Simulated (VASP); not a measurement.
# ZnCdSO: electronic free energy of the static lattice less the lowest against volume, fitted and tested on a withheld row

System: ZnCdSO, 1 Cd, 1 Zn, 1 S and 1 O in the cell, space group P3m1. It takes the structure of a Materials Project entry for ZnCdSeS (space group 156 there), with some of its atoms replaced by other elements, volume scaled by an estimate. From the study “ZnCdSO: structure and properties in VASP”.

Method: optB86b-vdW; plane waves and PAW (Cd, Zn, S, O); invented cell (VASP 6.6.1). Settings shared by all rows: PAW release PBE 64, 7×7×4 k-mesh, ENCUT 520 eV, ISMEAR 0, SIGMA 0.05 eV. Semilocal functionals usually underestimate gaps. Spin-orbit coupling is left out; it would split some degenerate bands. All values are for a static lattice at zero temperature.

Each row is one run; the cell is scaled evenly and the fractional positions agree within 0.0002.

Computed values, one withheld:

```csv
volume (Å³/atom),electronic free energy of the static lattice less the lowest (meV/atom)
17.048,20.24
17.411,8.79
17.773,2.20
18.136,0.00
18.499,1.70
18.861,6.89
19.224,?
```

**Question.** What electronic free energy of the static lattice less the lowest should the row at volume = 19.224 Å³/atom hold? Fit a suitable law to the other rows.

**Law.** Energy against volume follows the Birch–Murnaghan form, which is a polynomial in the Eulerian strain: third order, a cubic in t = (V/18.136)^(−2/3) − 1. In symbols, E = c0 + c1 t + c2 t² + c3 t³, with electronic free energy of the static lattice less the lowest in meV/atom.

**Fit.** Least squares on 6 rows gives c0 = -0.0042153, c1 = 13.9423, c2 = 10975.3 and c3 = 2696.69.

```csv
volume (Å³/atom),t,computed,fit,computed − fit
17.048,0.042106,20.24,20.243,-0.003
17.411,0.027571,8.79,8.780,0.010
17.773,0.01357,2.20,2.213,-0.013
18.136,0,0.00,-0.004,0.004
18.499,-0.013125,1.70,1.697,0.003
18.861,-0.025793,6.89,6.892,-0.002
```

The slope vanishes at t = -6.35e-4, so the minimum lies at V = 18.136 × (1 + t)^(−3/2) = 18.15 Å³/atom. There B = V d²E/dV² = (4/9)(1 + t)² (d²E/dt²) / V = 86 GPa.

Shape and fractional positions are held, so this modulus can lie above that of a cell free to relax.

**Prediction.** At volume = 19.224 Å³/atom, t = -0.038096, so the law predicts 15.244 meV/atom. The computed value is 15.21 meV/atom, 0.034 below the prediction. The row lies beyond the fitted rows, so this is an extrapolation. The miss is 4.7 times the rms residual of the fit, 0.007.

Wall times in the study that this comes from, which may hold more runs than are used here (VASP, SCF, optB86b-vdW, ZnCdSO, 4 atoms, k-mesh 7×7×4, cutoff 520 eV): 6 runs, 73 to 98 s each, on 2 MPI ranks of Intel Xeon Platinum 8259CL at 2.50GHz (Skylake/Cascade Lake), shared host.

[Lines on the potential files, build, host, timing and source positions are cut from VASP's logs without a mark.]

[Logs are printed without paths, hosts, clocks, repeated set-up lines and the standing remarks that a program may print on its own settings, such as how far it seeks lower states.]

[Hosts, paths, dates, database ids (printed as entryN), source tags and the programs' standing remarks are cut or masked in the printed files.]

[A measured line is paired with the nearest computed mode of its activity, which favours agreement.]

[In band tables of VASP the shares of atoms and orbitals are scaled to a sum of 1 inside the atoms' spheres.]
